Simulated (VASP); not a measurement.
# Al10C in VASP: single point with PBEsol

Aim: the single point of Al10C with PBEsol.

Everything below comes from runs of VASP 6.6.1. Logs are shortened: lines on timing, memory, paths and dates and some standing lists are left out, and cuts for length are marked.

### Step 1. The cell of the first run

The cell holds a slab with vacuum, 11 atoms: a = 2.836 Å, b = 2.836 Å, c = 39.975 Å, α = 90.00°, β = 90.00°, γ = 120.00°.

### Step 2. Single point, PBEsol

Contents of INCAR:

```
SYSTEM = Al10C
PREC = Accurate ; ENCUT = 520
EDIFF = 1E-6 ; ISMEAR = 0
SIGMA = 0.1 ; LREAL = .False.
LASPH = .True. ; NELM = 80
ALGO = Normal ; ISIF = 2
LWAVE = .False. ; LCHARG = .True.
LDIPOL = .True. ; IDIPOL = 3
DIPOL = 0.5 0.5 0.503 ; GGA = PS
LELF = .True. ; LVHAR = .True.
LVACPOTAV = .True. ; NBANDS = 28
```

Contents of KPOINTS:

```
regular mesh
0
Gamma
  12 12 1
  0 0 0
```

Contents of POSCAR:

```
Al10C
1.0
    2.8362844918      0.0000000000      0.0000000000
   -1.4181422459      2.4562944222      0.0000000000
    0.0000000000      0.0000000000     39.9748362768
Al C
10 1
Direct
    0.3333333333      0.6666666667      0.2126337664
    0.0000000000      0.0000000000      0.2709338767
    0.6666666667      0.3333333333      0.3292339870
    0.0000000000      0.0000000000      0.3875340974
    0.3333333333      0.6666666667      0.4458342076
    0.0000000000      0.0000000000      0.5035201780
    0.6666666667      0.3333333333      0.5614996803
    0.0000000000      0.0000000000      0.6197912000
    0.3333333333      0.6666666667      0.6776229413
    0.0000000000      0.0000000000      0.7366719062
    0.0000000000      0.2500000000      0.7823547251
```

Potentials or basis: VASP PAW PBE potentials, release 64 (Al, C).

Command:

```bash
cat potpaw_PBE.64/Al/POTCAR potpaw_PBE.64/C/POTCAR > POTCAR
mpirun -np 1 vasp_std > vasp.out
```

OUTCAR:

```text
SYSTEM = Al10C
   PREC = Accurate
   ENCUT = 520
   EDIFF = 1E-6
   ISMEAR = 0
   LREAL = .False.
   LASPH = .True.
   NELM = 80
   ISIF = 2
   GGA = PS

 ion  position               nearest neighbor table
   1  0.333  0.667  0.213-   2 2.85   2 2.85   2 2.85
   2  0.000  0.000  0.271-   1 2.85   3 2.85   1 2.85   3 2.85   1 2.85   3 2.85
   3  0.667  0.333  0.329-   2 2.85   2 2.85   2 2.85   4 2.85   4 2.85   4 2.85
   4  0.000  0.000  0.388-   5 2.85   5 2.85   5 2.85   3 2.85   3 2.85   3 2.85
   5  0.333  0.667  0.446-   6 2.83   6 2.83   6 2.83   4 2.85   4 2.85   4 2.85
   6  0.000  0.000  0.504-   5 2.83   5 2.83   5 2.83   7 2.84   7 2.84   7 2.84
   7  0.667  0.333  0.561-   6 2.84   6 2.84   6 2.84   8 2.85   8 2.85   8 2.85
   8  0.000  0.000  0.620-   9 2.83   9 2.83   9 2.83   7 2.85   7 2.85   7 2.85
   9  0.333  0.667  0.678-   8 2.83   8 2.83   8 2.83  10 2.87  10 2.87  10 2.87
  10  0.000  0.000  0.737-  11 1.96   9 2.87   9 2.87   9 2.87
  11  0.000  0.250  0.782-  10 1.96

  LATTYP: Found a hexagonal cell.
 ALAT       =     2.8362844918
 C/A-ratio  =    14.0940855518

  Lattice vectors:

 A1 = (   2.8362844918,   0.0000000000,   0.0000000000)
 A2 = (  -1.4181422459,   2.4562944222,   0.0000000000)
 A3 = (   0.0000000000,   0.0000000000,  39.9748362768)

Analysis of symmetry for initial positions (statically):
=====================================================================
 Subroutine PRICEL returns:
 Original cell was already a primitive cell.

 Routine SETGRP: Setting up the symmetry group for a
 hexagonal supercell.

 Subroutine GETGRP returns: Found  1 space group operations
 (whereof  1 operations were pure point group operations)
 out of a pool of 24 trial point group operations.

The static configuration has the point symmetry C_1 .

Analysis of symmetry for dynamics (positions and initial velocities):
=====================================================================
 Subroutine PRICEL returns:
 Original cell was already a primitive cell.

 Routine SETGRP: Setting up the symmetry group for a
 hexagonal supercell.

 Subroutine GETGRP returns: Found  1 space group operations
 (whereof  1 operations were pure point group operations)
 out of a pool of 24 trial point group operations.

The dynamic configuration has the point symmetry C_1 .

 Subroutine INISYM returns: Found  1 space group operations
 (whereof  1 operations are pure point group operations),
 and found     1 'primitive' translations

----------------------------------------------------------------------------------------
[... 128 lines left out ...]
   IALGO  =     38    algorithm
   IMIX   =      4    mixing-type and parameters
     AMIX     =   0.40;   BMIX     =  1.00
     AMIX_MAG =   1.60;   BMIX_MAG =  1.00
  volume/ion in A,a.u.               =      25.32       170.85
  Fermi-wavevector in a.u.,A,eV,Ry     =   0.812136  1.534715  8.973928  0.659565
  Thomas-Fermi vector in A             =   1.921624
   LORBIT       =      0    0 simple, 1 ext, 2 COOP (PROOUT), +10 PAW based schemes
   GGA     = PS    functional components
   LHFCALC =     F    Hartree Fock is set to
   AEXX    =    0.0000 exact exchange contribution
   IVDW    =     0    specifies the selected vdW correction
   LEPSILON=     F    determine dielectric tensor
   LRPA    =     F    only Hartree local field effects (RPA)
 non-spin polarized calculation
 Gauss-broadening in eV      SIGMA  =   0.10
  energy-cutoff  :      520.00
  volume of cell :      278.49
 maximum number of plane-waves:      7543
 NGX is ok and might be reduce to    24
   NGX = 11   NGY = 11   NGZ =149

 number of electron      34.0000000 magnetization

 dipolmoment           0.000000      0.000000      0.120188 electrons x Angstroem

 Free energy of the ion-electron system (eV)
  ---------------------------------------------------
  ext. energy  EPLUGINS =         0.00000000
  ---------------------------------------------------
  free energy    TOTEN  =       -44.82788014 eV

  energy without entropy =      -44.80264228  energy(sigma->0) =      -44.81526121

 E-fermi :   2.6727     XC(G=0):  -6.8249

 val. band max:        2.6696886820   @ k =   0.2500  -0.0000   0.0000
 cond. band min:       2.6756365384   @ k =   0.5000  -0.0833   0.0000
 fundamental gap:      0.0059478564
 Fermi energy:         2.6727318392

 k-point     1 :       0.0000    0.0000    0.0000
  band No.  band energies     occupation
      1      -9.1429      2.00000
      2      -8.5282      2.00000
      3      -8.2831      2.00000
      4      -7.9458      2.00000
      5      -7.4662      2.00000
      6      -6.8631      2.00000
[... 733 lines left out ...]
     27       8.2967      0.00000
     28       8.3308      0.00000

 [... further k-points ...]

------------------------ aborting loop because EDIFF is reached ----------------------------------------

  FORCE on cell =-STRESS in cart. coord.  units (eV):
  Direction    XX          YY          ZZ          XY          YZ          ZX
  --------------------------------------------------------------------------------------
  -------------------------------------------------------------------------------------
  Total       -1.7288019     -1.7720231     -0.8589923      0.0052123      1.0050488     -0.7903654
  in kB       -9.9457812    -10.1944323     -4.9417748      0.0299863      5.7820363     -4.5469647
  external PRESSURE =      -8.3606628 kB  Pullay stress =       0.0000000 kB

 VOLUME and BASIS-vectors are now :
 -----------------------------------------------------------------------------
  energy-cutoff  :      520.00
  volume of cell :      278.49
      direct lattice vectors                 reciprocal lattice vectors
     2.836284492  0.000000000  0.000000000     0.352573941  0.203558660  0.000000000
    -1.418142246  2.456294422  0.000000000     0.000000000  0.407117319  0.000000000
     0.000000000  0.000000000 39.974836277     0.000000000  0.000000000  0.025015737

 POSITION                                       TOTAL-FORCE (eV/Angst)
 -----------------------------------------------------------------------------------
     -0.00000      1.63753      8.50000         0.000010      0.000733      0.022506
      0.00000      0.00000     10.83054         0.001091     -0.002964      0.043872
      1.41814      0.81876     13.16107        -0.000720      0.001816     -0.001303
      0.00000      0.00000     15.49161        -0.000686     -0.000165     -0.012617
     -0.00000      1.63753     17.82215        -0.002666     -0.007484     -0.057450
      0.00000      0.00000     20.12814        -0.004041      0.009475     -0.002553
      1.41814      0.81876     22.44586         0.004608      0.001918      0.081035
      0.00000      0.00000     24.77605        -0.002610     -0.000676     -0.065860
     -0.00000      1.63753     27.08787         0.024664      0.069482      0.094970
      0.00000      0.00000     29.44834         0.408251     -0.711431     -0.122640
     -0.35454      0.61407     31.27450        -0.427901      0.639296      0.020040
 -----------------------------------------------------------------------------------
    total drift:                                0.000106     -0.000056     -0.000076

  FREE ENERGIE OF THE ION-ELECTRON SYSTEM (eV)
  ---------------------------------------------------
  free  energy   TOTEN  =       -44.8278801394 eV

  energy  without entropy=      -44.8026422790  energy(sigma->0) =      -44.81526121

 vacuum level on the upper side and lower side of the slab         9.857         6.733
```

stdout:

```text
POSCAR found type information on POSCAR AlC
 POSCAR found :  2 types and      11 ions
 scaLAPACK will be used
 -----------------------------------------------------------------------------
|                                                                             |
[... 23 lines left out ...]
|     field-free region was found. Please increase the size of  your cell     |
|     in the dimension of the dipole correction to obtain accurate            |
|     workfunction values.                                                    |
|                                                                             |
 -----------------------------------------------------------------------------
```

It took 27 min on 1 thread of Intel Xeon Platinum 8259CL at 2.50GHz (Skylake/Cascade Lake), shared host; peak memory 0.7 GiB.

Results:

* Free energy: -44.8279 eV
* Largest force: 0.829 eV/Å
* Band gap on the k mesh: zero (bands 17 and 18 overlap by 3.72 eV)

Forces on the atoms (eV/Å):
```
Al   0.000  0.001  0.023
Al   0.001 -0.003  0.044
Al  -0.001  0.002 -0.001
Al  -0.001  0.000 -0.013
Al  -0.003 -0.007 -0.057
Al  -0.004  0.009 -0.003
Al   0.005  0.002  0.081
Al  -0.003 -0.001 -0.066
Al   0.025  0.069  0.095
Al   0.408 -0.711 -0.123
C   -0.428  0.639  0.020
```

Levels at points of the mesh, in eV from the Fermi level:
```
           k point  band 14  band 15  band 16  band 17  band 18  band 19  band 20  band 21
(0.00, 0.00, 0.00)    -1.51    -0.28     1.05     2.41     3.09     3.18     3.65     4.47
(0.50, 0.00, 0.00)    -2.66    -2.27    -2.06    -1.32    -1.03    -0.53    -0.11     0.24
(0.00, 0.50, 0.00)    -2.72    -2.23    -2.02    -1.52    -1.05    -0.51    -0.12     0.33
(0.50, 0.50, 0.00)    -2.77    -2.31    -2.12    -1.17    -1.02    -0.56    -0.14     0.23
```

Caveat: the PAW data sets were made with another functional, which shifts forces and pressure a little.
